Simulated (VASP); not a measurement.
# Native point defects of ZrB2, part 2 of 3

Wanted: a map of the native defects of ZrB2, all in one supercell and at one level. The start is a cell from a database of measured crystal structures.

VASP 6.6.1, plane waves and PAW; the level of theory is named at each step.

So far. Step 5 (Reference Zr): The run ended after 9 ionic steps, 0.001 eV below its first step, once forces and stress met EDIFFG = -0.02. Step 5 (Reference Zr): Energy at zero smearing: -17.03413 eV.

### 6. The defect cell, 53 atoms, defect Zr vacancy

This step: PBE; plane waves and PAW (Zr_sv, B) (VASP 6.6.1).

System of this step: Zr17B36. The cell holds 53 atoms: 17 Zr and 36 B. Its edges and angles: a = 9.524 Å, b = 9.524 Å, c = 7.077 Å, α = 90.0°, β = 90.0°, γ = 120.0°. It derives from ZrB2. Nearest the centre at fractional (0.000, 0.000, 0.000): B19 at 2.55 Å, B18 at 2.55 Å, B52 at 2.55 Å, B53 at 2.55 Å, B37 at 2.55 Å, B36 at 2.55 Å, B34 at 2.55 Å, B35 at 2.55 Å.

The host is treated as a metal, since its gap is under 0.3 eV or closed. The run keeps 24 symmetry operations, which cuts the number of k-points but bars distortions that break them. The atoms relax at the host's fixed cell.

The input, INCAR:

```
SYSTEM = Zr17B36
PREC = Normal
ENCUT = 320
EDIFF = 1E-05
NELM = 120
ISMEAR = 1
SIGMA = 0.2
LREAL = Auto
ALGO = Fast
GGA = PE
NBANDS = 200
LASPH = .TRUE.
LORBIT = 11
LWAVE = .FALSE.
LCHARG = .TRUE.
KPAR = 4
NCORE = 2
IBRION = 2
NSW = 50
ISIF = 2
EDIFFG = -0.03
POTIM = 0.4
MAXMIX = 40
ISYM = 2
```

The input, POSCAR:

```
Zr17B36
1.0
    9.5242072161      0.0000000000      0.0000000000
   -4.7621036082      8.2482054000      0.0000000000
    0.0000000000      0.0000000000      7.0767205454
Zr B
17 36
Direct
    0.0000000000      0.0000000000      0.5000000000
    0.0000000000      0.3333333300      0.0000000000
    0.0000000000      0.3333333300      0.5000000000
    0.0000000000      0.6666666700      0.0000000000
    0.0000000000      0.6666666700      0.5000000000
    0.3333333300      0.0000000000      0.0000000000
    0.3333333300      0.0000000000      0.5000000000
    0.3333333300      0.3333333300      0.0000000000
    0.3333333300      0.3333333300      0.5000000000
    0.3333333300      0.6666666700      0.0000000000
    0.3333333300      0.6666666700      0.5000000000
    0.6666666700      0.0000000000      0.0000000000
    0.6666666700      0.0000000000      0.5000000000
    0.6666666700      0.3333333300      0.0000000000
    0.6666666700      0.3333333300      0.5000000000
    0.6666666700      0.6666666700      0.0000000000
    0.6666666700      0.6666666700      0.5000000000
    0.2222222200      0.1111111100      0.2500000000
    0.2222222200      0.1111111100      0.7500000000
    0.2222222200      0.4444444400      0.2500000000
    0.2222222200      0.4444444400      0.7500000000
    0.2222222200      0.7777777800      0.2500000000
    0.2222222200      0.7777777800      0.7500000000
    0.5555555600      0.1111111100      0.2500000000
    0.5555555600      0.1111111100      0.7500000000
    0.5555555600      0.4444444400      0.2500000000
    0.5555555600      0.4444444400      0.7500000000
    0.5555555600      0.7777777800      0.2500000000
    0.5555555600      0.7777777800      0.7500000000
    0.8888888900      0.1111111100      0.2500000000
    0.8888888900      0.1111111100      0.7500000000
    0.8888888900      0.4444444400      0.2500000000
    0.8888888900      0.4444444400      0.7500000000
    0.8888888900      0.7777777800      0.2500000000
    0.8888888900      0.7777777800      0.7500000000
    0.1111111100      0.2222222200      0.2500000000
    0.1111111100      0.2222222200      0.7500000000
    0.1111111100      0.5555555600      0.2500000000
    0.1111111100      0.5555555600      0.7500000000
    0.1111111100      0.8888888900      0.2500000000
    0.1111111100      0.8888888900      0.7500000000
    0.4444444400      0.2222222200      0.2500000000
    0.4444444400      0.2222222200      0.7500000000
    0.4444444400      0.5555555600      0.2500000000
    0.4444444400      0.5555555600      0.7500000000
    0.4444444400      0.8888888900      0.2500000000
    0.4444444400      0.8888888900      0.7500000000
    0.7777777800      0.2222222200      0.2500000000
    0.7777777800      0.2222222200      0.7500000000
    0.7777777800      0.5555555600      0.2500000000
    0.7777777800      0.5555555600      0.7500000000
    0.7777777800      0.8888888900      0.2500000000
    0.7777777800      0.8888888900      0.7500000000
```

The input, KPOINTS:

```
Automatic mesh
0
Gamma
3 3 3
0 0 0
```

Potentials, in the order of the species: Zr_sv and B (PBE family, release 64).

On the command line:

```console
> mpirun -np 8 vasp_std
```

The job ended after 94 s (8 MPI ranks of Intel Xeon 6975P-C (Granite Rapids), shared host; peak memory 2.1 GiB).

The steps of the relaxation:

```
step  energy less that of the first step (eV)  largest force (eV/Å)
   1                                   0.0000                0.6389
   2                                  -0.0904                0.1958
   3                                  -0.1041                0.0851
   4                                  -0.1092                0.0276
```

The atoms that moved most (Å):

```
atom      dx      dy      dz  length
 Zr6  -0.037   0.000   0.000   0.037
Zr12   0.037   0.000   0.000   0.037
 Zr8  -0.019  -0.032   0.000   0.037
 Zr2   0.019  -0.032   0.000   0.037
Zr16   0.019   0.032   0.000   0.037
 Zr4  -0.019   0.032   0.000   0.037
 B52   0.016   0.009  -0.003   0.019
 B53   0.016   0.009   0.003   0.019
```

This step gave:

```
electronic cycles       : 55
electrons               : 312
free energy (TOTEN)     : -435.2176 eV
energy at zero smearing : -435.2031 eV
Fermi energy            : 9.374 eV
```

Valence density in the ab plane at fractional z = 0.000, through the centre, with atoms of Zr within 0.45 Å of it. It is the smooth field of the valence electrons, not physical close to the nuclei.

Ten even steps from '_' (0.0 e/Å³) to '@' (5.6 e/Å³), each cell a mean:
```
____________::**@@%%==..______..++%%%%++..____________
____________::==++--..________..--++--..______________
______________....______________....__________________
______________________________________________________
______________________________________________________
::--::____________::::::____________::--::____________
####--..______..==##**--..______..==####==..______..==
@@##--______..==%%@@##--________--%%@@%%--______..==%%
%%==..______::++@@%%==..______..++%%%%==..______::++%%
::..________..==++--..________..--==--..________..--==
______________....______________....______________..__
______________________________________________________
______________________________________________________
..::..____________..::..____________::::::____________
****--..______..--****--..______..==##**--..______..--
@@%%--______..==%%@@##--______..==%%@@##--________--%%
%%++..______::**@@%%==..______::++@@%%==..______..++@@
--..________::==++--..________..==++--..________..==++
______________....______________....______________....
______________________________________________________
______________________________________________________
__________________::::..____________..::::..__________
______________..==##**--..______..--####==..__________
____________..==%%@@##::________--%%@@%%--____________
```
Columns run along a (9.5 Å), rows up along b (9.5 Å). Atoms in or near the plane, at fractional coordinates: Zr at (0.00, 0.33), Zr at (0.00, 0.67), Zr at (0.33, 0.00), Zr at (0.33, 0.33), Zr at (0.33, 0.67), Zr at (0.67, 0.00), Zr at (0.67, 0.33), Zr at (0.67, 0.67).

The run ended after 4 ionic steps, 0.109 eV below its first step, once the forces on the free atoms met EDIFFG = -0.03.

The 12 first neighbours (B) lie 2.55 Å from the site in the perfect crystal and 2.53 Å on average after the relaxation (-0.6 %).

### 7. Energies of this defect, 53 atoms, defect vacancy, element Zr

This step: point defect, PBE; plane waves and PAW (VASP 6.6.1).

This step runs nothing: it gathers the runs above.

Numbers from this step:

| Item | Value |
| --- | --- |
| formation energy of the neutral defect | 5.554 eV |
| host formation enthalpy | -1.016 eV/atom |

Formation energy:

```
formation energy (eV)  largest move (Å)
                5.554           0.03716
```

The formation energy is the energy of the relaxed defect cell less that of the perfect cell, with each removed atom booked to its reference and each added atom taken from it.

References, in eV an atom: B -6.698 (crystal R-3m) and Zr -8.517 (crystal P6_3/mmc). They were run at the supercell's cutoff and functional, without U, and count both elements from their own phases.

The formation energy is 5.554 eV, and the largest move of an atom 0.04 Å.

### 8. Relaxing the defect, 53 atoms, defect B vacancy

This step: PBE; plane waves and PAW (Zr_sv, B) (VASP 6.6.1).

System of this step: Zr18B35. The cell holds 53 atoms: 18 Zr and 35 B. Its edges and angles: a = 9.524 Å, b = 9.524 Å, c = 7.077 Å, α = 90.0°, β = 90.0°, γ = 120.0°. It derives from ZrB2. Nearest the centre at fractional (0.222, 0.111, 0.250): B42 at 1.83 Å, B40 at 1.83 Å, B36 at 1.83 Å, Zr10 at 2.55 Å, Zr9 at 2.55 Å, Zr7 at 2.55 Å, Zr8 at 2.55 Å, Zr1 at 2.55 Å.

Changes to INCAR since step 6:

```diff
@@ -1,2 +1,2 @@
-SYSTEM = Zr17B36
+SYSTEM = Zr18B35
 PREC = Normal
```

Changes to POSCAR since step 6:

```diff
@@ -1,2 +1,2 @@
-Zr17B36
+Zr18B35
 1.0
@@ -6,4 +6,5 @@
 Zr B
-17 36
+18 35
 Direct
+    0.0000000000      0.0000000000      0.0000000000
     0.0000000000      0.0000000000      0.5000000000
@@ -25,3 +26,2 @@
     0.6666666700      0.6666666700      0.5000000000
-    0.2222222200      0.1111111100      0.2500000000
     0.2222222200      0.1111111100      0.7500000000
```

KPOINTS is that of step 6.

On the command line:

```console
> mpirun -np 8 vasp_std
```

Wall time 2.1 min (8 MPI ranks); peak memory 2.1 GiB; 17 min of CPU time.

This run has no spin polarisation. Its electron count is odd, so without a moment it is a metal by construction.

Step by step:

```
step  energy less that of the first step (eV)  largest force (eV/Å)
   1                                   0.0000                1.1297
   2                                  -0.1605                0.5984
   3                                  -0.1906                0.2412
   4                                  -0.2192                0.1221
   5                                  -0.2241                0.0800
   6                                  -0.2269                0.0283
```

The atoms that moved most (Å):

```
atom      dx      dy      dz  length
 B42   0.087   0.050   0.000   0.100
 B36  -0.087   0.050   0.000   0.100
 B40   0.000  -0.100   0.000   0.100
 Zr2   0.008   0.005  -0.028   0.030
 Zr8  -0.008   0.005  -0.028   0.030
 Zr1   0.008   0.005   0.028   0.030
 Zr7  -0.008   0.005   0.028   0.030
Zr10   0.000  -0.010  -0.028   0.030
```

This step gave:

- electronic cycles: 75
- electrons: 321
- free energy (TOTEN): -439.3458 eV
- energy at zero smearing: -439.3431 eV
- Fermi energy: 10.07 eV

Valence density in the ab plane at fractional z = 0.250, through the centre, with atoms of B within 0.45 Å of it. It is the smooth field of the valence electrons, not physical close to the nuclei.

Ten even steps from '_' (0.08 e/Å³) to '@' (0.79 e/Å³), each cell a mean:
```
..::--==++==::......::==##@@##--::....::==##@@##==::..
--==####%%**--::::--++####%%**==::::--++####%%**==::::
**%%**++%%##++====**%%**==%%##++====**%%**==%%##++====
@@@@##%%@@@@%%##%%%%@@##%%@@%%%%%%%%%%@@##%%@@%%%%%%%%
%%####%%@@@@**%%%%##****##%%%%**%%@@##****##%%%%**%%@@
======**%%**++##++------++%%**++##++------++##**++%%**
::::--++%%@@%%++::....::++%%@@##++::....::++%%@@%%++--
....--++%%%%++::......--++%%%%++::......--++%%%%++::..
..::==%%@@##==::....::==##@@##--::....::==%%@@##==::..
--++####%%**==::::::++####%%**--::::--++####%%**==::::
**%%**==%%##++====**%%**==%%##++====**%%**==%%##++====
%%@@%%%%@@%%%%%%%%%%@@%%%%@@%%%%%%%%@@@@%%%%@@%%%%%%%%
##****##%%%%**%%%%##****##%%%%**%%@@##****##%%%%**%%@@
------++%%****##++------++##**++##++------++%%**++##++
....--++%%@@%%==::....::==%%@@%%++::....::++%%@@##++::
....--**@@%%++::......--++%%@@**--......--++%%%%++::..
..--**@@@@##--..__..::==%%@@%%++::....::==##@@##--::..
--**####%%**::..__..==########++--::--++####%%**==::::
##@@++++##==..____::**##==%%%%**++++**%%**==%%##++++++
@@@@%%##==..____..--**%%%%@@@@%%%%%%@@@@%%%%@@%%%%%%@@
##**++--..______..::==**##%%@@**%%@@##****##%%%%**%%@@
--::::..__________..::--++%%****##++------++%%****##++
....______________....::==%%@@##++::....::==%%@@##==::
____....::......__....--++%%%%++::......--++%%%%++::..
```
Columns run along a (9.5 Å), rows up along b (9.5 Å). Atoms in or near the plane, at fractional coordinates: B at (0.22, 0.44), B at (0.22, 0.78), B at (0.56, 0.11), B at (0.56, 0.44), B at (0.56, 0.78), B at (0.89, 0.11), B at (0.89, 0.44), B at (0.89, 0.78), B at (0.11, 0.23), B at (0.11, 0.56), B at (0.11, 0.88), B at (0.46, 0.23), B at (0.44, 0.56), B at (0.44, 0.89) and more.

The run ended after 6 ionic steps, 0.227 eV below its first step, once the forces on the free atoms met EDIFFG = -0.03.

The 3 first neighbours (B) lie 1.83 Å from the site in the perfect crystal and 1.93 Å on average after the relaxation (+5.5 %).

### 9. This defect's formation energies, 53 atoms, defect vacancy, element B

This step: point defect, PBE; plane waves and PAW (VASP 6.6.1).

No new run; the numbers come from the runs before.

Numbers from this step:

* formation energy of the neutral defect: 3.233 eV

Formation energy:

```
formation energy (eV)  largest move (Å)
                3.233            0.1004
```

E_f is E(defect cell) less E(perfect cell), corrected for the atoms exchanged with their references.

References, in eV an atom: B -6.698 (crystal R-3m) and Zr -8.517 (crystal P6_3/mmc). They were run at the supercell's cutoff and functional, without U, and count both elements from their own phases.

The formation energy is 3.233 eV, and the largest move of an atom 0.10 Å.

### 10. The defect cell, 54 atoms, defect Zr on the B site

This step: PBE; plane waves and PAW (Zr_sv, B) (VASP 6.6.1).

System of this step: Zr19B35. The cell holds 54 atoms: 19 Zr and 35 B. Its edges and angles: a = 9.524 Å, b = 9.524 Å, c = 7.077 Å, α = 90.0°, β = 90.0°, γ = 120.0°. It derives from ZrB2. Nearest the centre at fractional (0.222, 0.111, 0.250): Zr19 at 0.00 Å, B43 at 1.83 Å, B41 at 1.83 Å, B37 at 1.83 Å, Zr9 at 2.55 Å, Zr10 at 2.55 Å, Zr8 at 2.55 Å, Zr7 at 2.55 Å.

Changes to INCAR since step 8:

```diff
@@ -1,2 +1,2 @@
-SYSTEM = Zr18B35
+SYSTEM = Zr19B35
 PREC = Normal
@@ -10,3 +10,3 @@
 GGA = PE
-NBANDS = 200
+NBANDS = 208
 LASPH = .TRUE.
```

Changes to POSCAR since step 8:

```diff
@@ -1,2 +1,2 @@
-Zr18B35
+Zr19B35
 1.0
@@ -6,3 +6,3 @@
 Zr B
-18 35
+19 35
 Direct
@@ -26,2 +26,3 @@
     0.6666666700      0.6666666700      0.5000000000
+    0.2222222200      0.1111111100      0.2500000000
     0.2222222200      0.1111111100      0.7500000000
```

KPOINTS is that of step 8.

On the command line:

```console
> mpirun -np 8 vasp_std
```

Elapsed: 3.1 min, on 8 MPI ranks; peak memory 2.2 GiB; 24 min of CPU time.

The steps of the relaxation:

```
step  energy less that of the first step (eV)  largest force (eV/Å)
   1                                   0.0000               10.3870
   2                                  -4.9640                2.4255
   3                                  -5.2489                0.7987
   4                                  -5.5005                0.2262
   5                                  -5.5061                0.1782
   6                                  -5.5210                0.0658
   7                                  -5.5220                0.0658
   8                                  -5.5221                0.0660
   9                                  -5.5231                0.0204
```

The atoms that moved most (Å):

```
atom      dx      dy      dz  length
 B43   0.273   0.158   0.000   0.315
 B41   0.000  -0.315   0.000   0.315
 B37  -0.273   0.158   0.000   0.315
 Zr1  -0.079  -0.046  -0.072   0.117
 Zr7   0.079  -0.046  -0.072   0.117
 Zr2  -0.079  -0.046   0.072   0.117
 Zr8   0.079  -0.046   0.072   0.117
Zr10   0.000   0.092   0.072   0.117
```

The run ended after 9 ionic steps, 5.523 eV below its first step, once the forces on the free atoms met EDIFFG = -0.03.

The 3 first neighbours (B) lie 1.83 Å from the site in the perfect crystal and 2.15 Å on average from the atom on it after the relaxation (+17.2 %).

### 11. Energies of this defect, 54 atoms, defect substitution, element B

This step: point defect, PBE; plane waves and PAW (VASP 6.6.1).

No new run; the numbers come from the runs before.

The formation energy is the energy of the relaxed defect cell less that of the perfect cell, with each removed atom booked to its reference and each added atom taken from it.

References, in eV an atom: B -6.698 (crystal R-3m) and Zr -8.517 (crystal P6_3/mmc). They were run at the supercell's cutoff and functional, without U, and count both elements from their own phases.

The formation energy is 11.352 eV, and the largest move of an atom 0.32 Å.

### 12. Relaxing the defect, 54 atoms, defect B on the Zr site

This step: PBE; plane waves and PAW (B, Zr_sv) (VASP 6.6.1).

System of this step: Zr17B37. The cell holds 54 atoms: 37 B and 17 Zr. Its edges and angles: a = 9.524 Å, b = 9.524 Å, c = 7.077 Å, α = 90.0°, β = 90.0°, γ = 120.0°. It derives from ZrB2. Nearest the centre at fractional (0.000, 0.000, 0.000): B1 at 0.00 Å, B2 at 2.55 Å, B3 at 2.55 Å, B36 at 2.55 Å, B37 at 2.55 Å, B20 at 2.55 Å, B21 at 2.55 Å, B19 at 2.55 Å.

Changes to INCAR since step 10:

```diff
@@ -1,2 +1,2 @@
-SYSTEM = Zr19B35
+SYSTEM = Zr17B37
 PREC = Normal
@@ -10,3 +10,3 @@
 GGA = PE
-NBANDS = 208
+NBANDS = 200
 LASPH = .TRUE.
```

Changes to POSCAR since step 10:

```diff
@@ -1,2 +1,2 @@
-Zr19B35
+Zr17B37
 1.0
@@ -5,23 +5,6 @@
     0.0000000000      0.0000000000      7.0767205454
-Zr B
-19 35
+B Zr
+37 17
 Direct
     0.0000000000      0.0000000000      0.0000000000
-    0.0000000000      0.0000000000      0.5000000000
-    0.0000000000      0.3333333300      0.0000000000
-    0.0000000000      0.3333333300      0.5000000000
-    0.0000000000      0.6666666700      0.0000000000
-    0.0000000000      0.6666666700      0.5000000000
-    0.3333333300      0.0000000000      0.0000000000
-    0.3333333300      0.0000000000      0.5000000000
-    0.3333333300      0.3333333300      0.0000000000
-    0.3333333300      0.3333333300      0.5000000000
-    0.3333333300      0.6666666700      0.0000000000
-    0.3333333300      0.6666666700      0.5000000000
-    0.6666666700      0.0000000000      0.0000000000
-    0.6666666700      0.0000000000      0.5000000000
-    0.6666666700      0.3333333300      0.0000000000
-    0.6666666700      0.3333333300      0.5000000000
-    0.6666666700      0.6666666700      0.0000000000
-    0.6666666700      0.6666666700      0.5000000000
     0.2222222200      0.1111111100      0.2500000000
@@ -62 +45,18 @@
     0.7777777800      0.8888888900      0.7500000000
+    0.0000000000      0.0000000000      0.5000000000
+    0.0000000000      0.3333333300      0.0000000000
+    0.0000000000      0.3333333300      0.5000000000
+    0.0000000000      0.6666666700      0.0000000000
+    0.0000000000      0.6666666700      0.5000000000
+    0.3333333300      0.0000000000      0.0000000000
+    0.3333333300      0.0000000000      0.5000000000
+    0.3333333300      0.3333333300      0.0000000000
+    0.3333333300      0.3333333300      0.5000000000
+    0.3333333300      0.6666666700      0.0000000000
+    0.3333333300      0.6666666700      0.5000000000
+    0.6666666700      0.0000000000      0.0000000000
+    0.6666666700      0.0000000000      0.5000000000
+    0.6666666700      0.3333333300      0.0000000000
+    0.6666666700      0.3333333300      0.5000000000
+    0.6666666700      0.6666666700      0.0000000000
+    0.6666666700      0.6666666700      0.5000000000
```

KPOINTS is that of step 10.

Potentials, in the order of the species: B and Zr_sv (PBE family, release 64).

On the command line:

```console
> mpirun -np 8 vasp_std
```

The job ended after 2.1 min (8 MPI ranks; peak memory 2.1 GiB).

(Continued in part 3 of 3.)

[Lines on the potential files, build, host, timing and source positions are cut from VASP's logs without a mark.]

[Logs are printed without paths, hosts, clocks, repeated set-up lines and the standing remarks that a program may print on its own settings, such as how far it seeks lower states.]

[Hosts, paths, dates, database ids (printed as entryN), source tags and the programs' standing remarks are cut or masked in the printed files.]

[In band tables of VASP the shares of atoms and orbitals are scaled to a sum of 1 inside the atoms' spheres.]

[Runs that stopped without an error message from VASP are left out.]
